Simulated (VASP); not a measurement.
# GdAgSe2 (P-3m1) in VASP: single point with r2SCAN

Aim: the single point of GdAgSe2 with r2SCAN.

All numbers are computed with VASP 6.6.1; they aren't measurements. Logs are shortened: lines on timing, memory, paths and dates and some standing lists are left out, and cuts for length are marked.

## Step 1: The cell of the first run

It takes space group P-3m1 (No. 164, trigonal). Conventional cell: a = 4.103 Å, b = 4.103 Å, c = 6.706 Å, α = 90.00°, β = 90.00°, γ = 120.00°. Within 3.8 Å of Ag (site symmetry -3m) lie 6 Se at 2.91 Å and 2 Gd at 3.35 Å. Within 3.8 Å of Gd (site symmetry -3m) lie 6 Se at 2.90 Å and 2 Ag at 3.35 Å. Se (site symmetry 3m) has 3 Gd at 2.90 Å and 3 Ag at 2.91 Å within 3.8 Å.

## Step 2: Single point, r2SCAN, collinear spin

The input, POSCAR:

```
GdAgSe2
1.0
    4.1032684500      0.0000000000      0.0000000000
   -2.0516342300      3.5535347200      0.0000000000
    0.0000000000      0.0000000000      6.7056843200
Ag Gd Se
1 1 2
Direct
    0.0000000000      0.0000000000      0.5000000000
    0.0000000000      0.0000000000      0.0000000000
    0.3333333333      0.6666666667      0.2490769000
    0.6666666667      0.3333333333      0.7509231000
```

The input, INCAR.step1:

```
PREC = Accurate ; ENCUT = 800
ISMEAR = 0 ; SIGMA = 0.05
LREAL = False ; LASPH = True
NELM = 200 ; ISPIN = 2
MAGMOM = -0.01 7.69 -0.04 -0.04 ; LMAXMIX = 6
NBANDS = 32 ; GGA = PE
ALGO = Normal ; EDIFF = 1E-5
LWAVE = True ; LCHARG = False
GGA_COMPAT = False
```

The input, INCAR.step2:

```
PREC = Accurate ; ENCUT = 800
EDIFF = 1E-6 ; ISMEAR = 0
SIGMA = 0.05 ; LREAL = False
LASPH = True ; NELM = 200
ALGO = Normal ; ISIF = 2
LWAVE = False ; LCHARG = True
ISPIN = 2 ; MAGMOM = -0.01 7.69 -0.04 -0.04
LORBIT = 11 ; LMAXMIX = 6
METAGGA = R2SCAN ; LMIXTAU = True
LELF = True ; LVHAR = True
NBANDS = 32 ; ISTART = 1
GGA_COMPAT = False
```

The input, KPOINTS:

```
regular mesh
0
Gamma
  5 5 3
```

Potentials or basis: VASP PAW PBE potentials, release 64 (Ag, Gd, Se).

Launch:

```bash
$ cat potpaw_PBE.64/Ag/POTCAR potpaw_PBE.64/Gd/POTCAR potpaw_PBE.64/Se/POTCAR > POTCAR
$ cp INCAR.step1 INCAR
$ mpirun -np 1 vasp_std > vasp.out
$ cp INCAR.step2 INCAR
$ mpirun -np 1 vasp_std > vasp.out
```

OUTCAR:

```text
PREC = Accurate
   ENCUT = 800
   EDIFF = 1E-6
   ISMEAR = 0
   LREAL = False
   LASPH = True
   NELM = 200
   ISIF = 2
   ISPIN = 2
   LORBIT = 11
   METAGGA = R2SCAN
   ISTART = 1

 ion  position               nearest neighbor table
   1  0.000  0.000  0.500-   4 2.91   3 2.91   4 2.91   3 2.91   4 2.91   3 2.91   2 3.35   2 3.35

   2  0.000  0.000  0.000-   4 2.90   3 2.90   4 2.90   3 2.90   4 2.90   3 2.90   1 3.35   1 3.35

   3  0.333  0.667  0.249-   2 2.90   2 2.90   2 2.90   1 2.91   1 2.91   1 2.91
   4  0.667  0.333  0.751-   2 2.90   2 2.90   2 2.90   1 2.91   1 2.91   1 2.91

  LATTYP: Found a hexagonal cell.
 ALAT       =     4.1032684500
 C/A-ratio  =     1.6342299807

  Lattice vectors:

 A1 = (   4.1032684500,   0.0000000000,   0.0000000000)
 A2 = (  -2.0516342300,   3.5535347200,   0.0000000000)
 A3 = (   0.0000000000,   0.0000000000,   6.7056843200)

Analysis of symmetry for initial positions (statically):
=====================================================================
 Subroutine PRICEL returns:
 Original cell was already a primitive cell.

 Routine SETGRP: Setting up the symmetry group for a
 hexagonal supercell.

 Subroutine GETGRP returns: Found 12 space group operations
 (whereof 12 operations were pure point group operations)
 out of a pool of 24 trial point group operations.

The static configuration has the point symmetry D_3d.

Analysis of symmetry for dynamics (positions and initial velocities):
=====================================================================
 Subroutine PRICEL returns:
 Original cell was already a primitive cell.

 Routine SETGRP: Setting up the symmetry group for a
 hexagonal supercell.

 Subroutine GETGRP returns: Found 12 space group operations
 (whereof 12 operations were pure point group operations)
 out of a pool of 24 trial point group operations.

The dynamic configuration has the point symmetry D_3d.

Analysis of structural, dynamic, and magnetic symmetry:
=====================================================================
 Subroutine PRICEL returns:
 Original cell was already a primitive cell.

 Routine SETGRP: Setting up the symmetry group for a
 hexagonal supercell.

 Subroutine GETGRP returns: Found 12 space group operations
 (whereof 12 operations were pure point group operations)
 out of a pool of 24 trial point group operations.

The overall configuration has the point symmetry D_3d.

 Subroutine INISYM returns: Found 12 space group operations
 (whereof 12 operations are pure point group operations),
 and found     1 'primitive' translations

----------------------------------------------------------------------------------------

                                     Primitive cell

  volume of cell :      97.7763

  direct lattice vectors                    reciprocal lattice vectors
     4.103268450  0.000000000  0.000000000     0.243708159  0.140704971  0.000000000
    -2.051634230  3.553534720  0.000000000     0.000000000  0.281409942  0.000000000
     0.000000000  0.000000000  6.705684320     0.000000000  0.000000000  0.149127211

  length of vectors
     4.103268450  4.103268456  6.705684320     0.281409943  0.281409942  0.149127211

  position of ions in fractional coordinates (direct lattice)
     0.000000000  0.000000000  0.500000000
     0.000000000  0.000000000  0.000000000
     0.333333333  0.666666667  0.249076900
     0.666666667  0.333333333  0.750923100

  ion indices of the primitive-cell ions
   primitive index   ion index
                 1           1
                 2           2
                 3           3
                 4           4

----------------------------------------------------------------------------------------

 KPOINTS: regular mesh

Automatic generation of k-mesh.
 Grid dimensions read from file:
 generate k-points for:    5    5    3

 Generating k-lattice:

  Cartesian coordinates                     Fractional coordinates (reciprocal lattice)
     0.048741632  0.028140994  0.000000000     0.200000000  0.000000000  0.000000000
     0.000000000  0.056281988  0.000000000     0.000000000  0.200000000  0.000000000
     0.000000000  0.000000000  0.049709070     0.000000000  0.000000000  0.333333333

  Length of vectors
     0.056281989  0.056281988  0.049709070

  Shift w.r.t. Gamma in fractional coordinates (k-lattice)
     0.000000000  0.000000000  0.000000000

 Subroutine IBZKPT returns following result:
 ===========================================

 Found     12 irreducible k-points:

 Following reciprocal coordinates:
            Coordinates               Weight
  0.000000  0.000000  0.000000      1.000000
  0.200000 -0.000000  0.000000      6.000000
  0.400000 -0.000000  0.000000      6.000000
  0.200000  0.200000  0.000000      6.000000
  0.400000  0.200000  0.000000      6.000000
  0.000000  0.000000  0.333333      2.000000
  0.200000 -0.000000  0.333333      6.000000
  0.000000  0.200000  0.333333      6.000000
  0.400000 -0.000000  0.333333      6.000000
  0.000000  0.400000  0.333333      6.000000
  0.200000  0.200000  0.333333     12.000000
  0.400000  0.200000  0.333333     12.000000
   k-points           NKPTS =     12   k-points in BZ     NKDIM =     12   number of bands    NBANDS=     32
   number of dos      NEDOS =    301   number of ions     NIONS =      4
   total plane-waves  NPLWV = 102400
   dimension x,y,z NGX =    40 NGY =   40 NGZ =   64
   dimension x,y,z NGXF=    80 NGYF=   80 NGZF=  128
   ions per type =               1   1   2
   NGX,Y,Z   is equivalent  to a cutoff of  16.21, 16.21, 15.87 a.u.
   NGXF,Y,Z  is equivalent  to a cutoff of  32.41, 32.41, 31.73 a.u.
 SYSTEM =  unknown system
   PREC   = accura    normal or accurate (medium, high low for compatibility)
   ISTART =      1    job   : 0-new  1-cont  2-samecut
   ICHARG =      0    charge: 1-file 2-atom 10-const
   ISPIN  =      2    spin polarized calculation?
   LNONCOLLINEAR =      F non collinear calculations
   LSORBIT =      F    spin-orbit coupling
   LASPH  =      T    aspherical Exc in radial PAW
   ENCUT  =  800.0 eV  58.80 Ry    7.67 a.u.   9.46  9.46 15.46*2*pi/ulx,y,z
   NELM   =    200;   NELMIN=  2; NELMDL=  0     # of ELM steps
   EDIFF  = 0.1E-05   stopping-criterion for ELM
   LREAL  =      F    real-space projection
   EDIFFG = 0.1E-04   stopping-criterion for IOM
   NSW    =      0    number of steps for IOM
   IBRION =     -1    ionic relax: 0-MD 1-quasi-New 2-CG
   NFREE  =      0    steps in history (QN), initial steepest desc. (CG)
   ISIF   =      2    stress and relaxation
   ISYM   =      2    0-nonsym 1-usesym 2-fastsym
   POTIM  = 0.5000    time-step for ionic-motion
   TEBEG  =    0.0;   TEEND  =   0.0 temperature during run
   PSTRESS=    0.0 pullay stress
   NELECT =      41.0000    total number of electrons
   NUPDOWN=      -1.0000    fix difference up-down
   EMIN   =  10.00;   EMAX   =-10.00  energy-range for DOS
   EFERMI =   0.00;   METHOD = LEGACY
   ISMEAR =     0;   SIGMA  =   0.05  broadening in eV -4-tet -1-fermi 0-gaus
   EFERMI_NEDOS =   21; number of points for ismear=-14 and -15
   IALGO  =     38    algorithm
   IMIX   =      4    mixing-type and parameters
     AMIX     =   0.40;   BMIX     =  1.00
     AMIX_MAG =   1.60;   BMIX_MAG =  1.00
  volume/ion in A,a.u.               =      24.44       164.96
  Fermi-wavevector in a.u.,A,eV,Ry     =   1.225345  2.315566 20.428732  1.501469
  Thomas-Fermi vector in A             =   2.360386
   LORBIT       =     11    0 simple, 1 ext, 2 COOP (PROOUT), +10 PAW based schemes
   METAGGA = R2SCAN    functional components
   LHFCALC =     F    Hartree Fock is set to
   AEXX    =    0.0000 exact exchange contribution
   IVDW    =     0    specifies the selected vdW correction
   LEPSILON=     F    determine dielectric tensor
   LRPA    =     F    only Hartree local field effects (RPA)
 spin polarized calculation
 Gauss-broadening in eV      SIGMA  =   0.05
  energy-cutoff  :      800.00
  volume of cell :       97.78
 maximum number of plane-waves:      5071
 NGX is ok and might be reduce to    40
   NGX = 19   NGY = 19   NGZ = 31

 number of electron      41.0000004 magnetization       7.0000002

 Free energy of the ion-electron system (eV)
  ---------------------------------------------------
  ext. energy  EPLUGINS =         0.00000000
  ---------------------------------------------------
  free energy    TOTEN  =       -96.55261443 eV

  energy without entropy =      -96.55261443  energy(sigma->0) =      -96.55261443

 E-fermi :   3.8000     XC(G=0): -10.5535

 val. band max:        3.4717508296   @ k =   0.0000   0.0000   0.3333
 cond. band min:       4.8545163488   @ k =   0.4000  -0.0000   0.3333
 fundamental gap:      1.3827655192
 Fermi energy:         3.8000414447

 spin component 1

 k-point     1 :       0.0000    0.0000    0.0000
  band No.  band energies     occupation
      1     -43.0927      1.00000
      2     -19.8412      1.00000
      3     -19.6966      1.00000
      4     -19.6966      1.00000
      5      -9.7450      1.00000
      6      -8.8136      1.00000
[... 409 lines left out ...]
     31       9.9596      0.00000
     32      10.8575      0.00000
 Fermi energy:         3.8000414447

 spin component 2

 k-point     1 :       0.0000    0.0000    0.0000
  band No.  band energies     occupation
      1     -39.3486      1.00000
      2     -17.3668      1.00000
      3     -17.1381      1.00000
      4     -17.1381      1.00000
      5      -9.7368      1.00000
      6      -8.7477      1.00000
[... 409 lines left out ...]
     31      10.9145      0.00000
     32      11.4857      0.00000

------------------------ aborting loop because EDIFF is reached ----------------------------------------

  FORCE on cell =-STRESS in cart. coord.  units (eV):
  Direction    XX          YY          ZZ          XY          YZ          ZX
  --------------------------------------------------------------------------------------
  -------------------------------------------------------------------------------------
  Total        0.1716284      0.1716284      0.0734486     -0.0000000     -0.0000000      0.0000000
  in kB        2.8123295      2.8123296      1.2035392     -0.0000000     -0.0000000      0.0000000
  external PRESSURE =       2.2760661 kB  Pullay stress =       0.0000000 kB

 VOLUME and BASIS-vectors are now :
 -----------------------------------------------------------------------------
  energy-cutoff  :      800.00
  volume of cell :       97.78
      direct lattice vectors                 reciprocal lattice vectors
     4.103268450  0.000000000  0.000000000     0.243708159  0.140704971  0.000000000
    -2.051634230  3.553534720  0.000000000     0.000000000  0.281409942  0.000000000
     0.000000000  0.000000000  6.705684320     0.000000000  0.000000000  0.149127211

 POSITION                                       TOTAL-FORCE (eV/Angst)
 -----------------------------------------------------------------------------------
      0.00000      0.00000      3.35284        -0.000000      0.000000      0.000000
      0.00000      0.00000      0.00000        -0.000000      0.000000      0.000000
     -0.00000      2.36902      1.67023         0.000000     -0.000000     -0.030473
      2.05163      1.18451      5.03545        -0.000000      0.000000      0.030473
 -----------------------------------------------------------------------------------
    total drift:                                0.000000     -0.000000      0.000000

  FREE ENERGIE OF THE ION-ELECTRON SYSTEM (eV)
  ---------------------------------------------------
  free  energy   TOTEN  =       -96.5526144340 eV

  energy  without entropy=      -96.5526144340  energy(sigma->0) =      -96.55261443

 total charge

# of ion       s       p       d       f       tot
--------------------------------------------------
    1        0.268   0.180   9.312   0.000   9.761
    2        2.033   5.660   0.466   6.996  15.155
    3        1.441   2.472   0.022   0.000   3.935
    4        1.441   2.472   0.022   0.000   3.935
--------------------------------------------------
tot          5.184  10.784   9.823   6.996  32.786

 magnetization (x)

# of ion       s       p       d       f       tot
--------------------------------------------------
    1       -0.001  -0.000  -0.005   0.000  -0.006
    2       -0.011  -0.133   0.066   6.848   6.771
    3       -0.002  -0.030   0.001   0.000  -0.031
    4       -0.002  -0.030   0.001   0.000  -0.031
--------------------------------------------------
tot         -0.016  -0.194   0.064   6.848   6.703
```

Run time: 36 min. Hardware: 1 thread of Intel Xeon 8259CL, shared host; peak memory 0.49 GiB.

Results:

| Property | Result |
| --- | --- |
| Free energy | -96.5526 eV |
| Pressure | 0.2 GPa |
| Largest force | 0.030 eV/Å |
| Band gap on the k mesh | 1.38 eV (least direct gap 1.65 eV) |
| Net moment | 7.00 μB per cell |
| Site moments | Ag -0.01; Gd +6.77; Se -0.03 μB |
| Valence electrons inside the program's atomic spheres | Ag 9.76; Gd 15.15; Se 3.94 |

Forces on the atoms (eV/Å):
```
Ag   0.000  0.000  0.000
Gd   0.000  0.000  0.000
Se   0.000  0.000 -0.030
Se   0.000  0.000  0.030
```

Levels at points of the mesh, in eV from the valence-band top:
Spin up:
| k point | band 21 | band 22 | band 23 | band 24 | band 25 | band 26 | band 27 | band 28 |
| --- | --- | --- | --- | --- | --- | --- | --- | --- |
| (0.00, 0.00, 0.00) | -1.44 | -0.65 | -0.63 | -0.63 | 2.35 | 2.78 | 2.78 | 3.21 |
Spin down:
| k point | band 13 | band 14 | band 15 | band 16 | band 17 | band 18 | band 19 | band 20 | band 21 | band 22 |
| --- | --- | --- | --- | --- | --- | --- | --- | --- | --- | --- |
| (0.00, 0.00, 0.00) | -1.26 | -1.26 | -0.99 | -0.92 | -0.92 | 2.03 | 2.16 | 2.16 | 2.26 | 2.43 |

Caveat: the PAW data sets were made with another functional, which shifts forces and pressure a little; spin-orbit coupling is left out, which moves the levels of the heavy elements; a cell with one magnetic atom can't hold antiferromagnetic order, which such compounds often take; semilocal functionals describe open f shells poorly, which spoils levels, moments and volumes. A k mesh can miss the band edges.
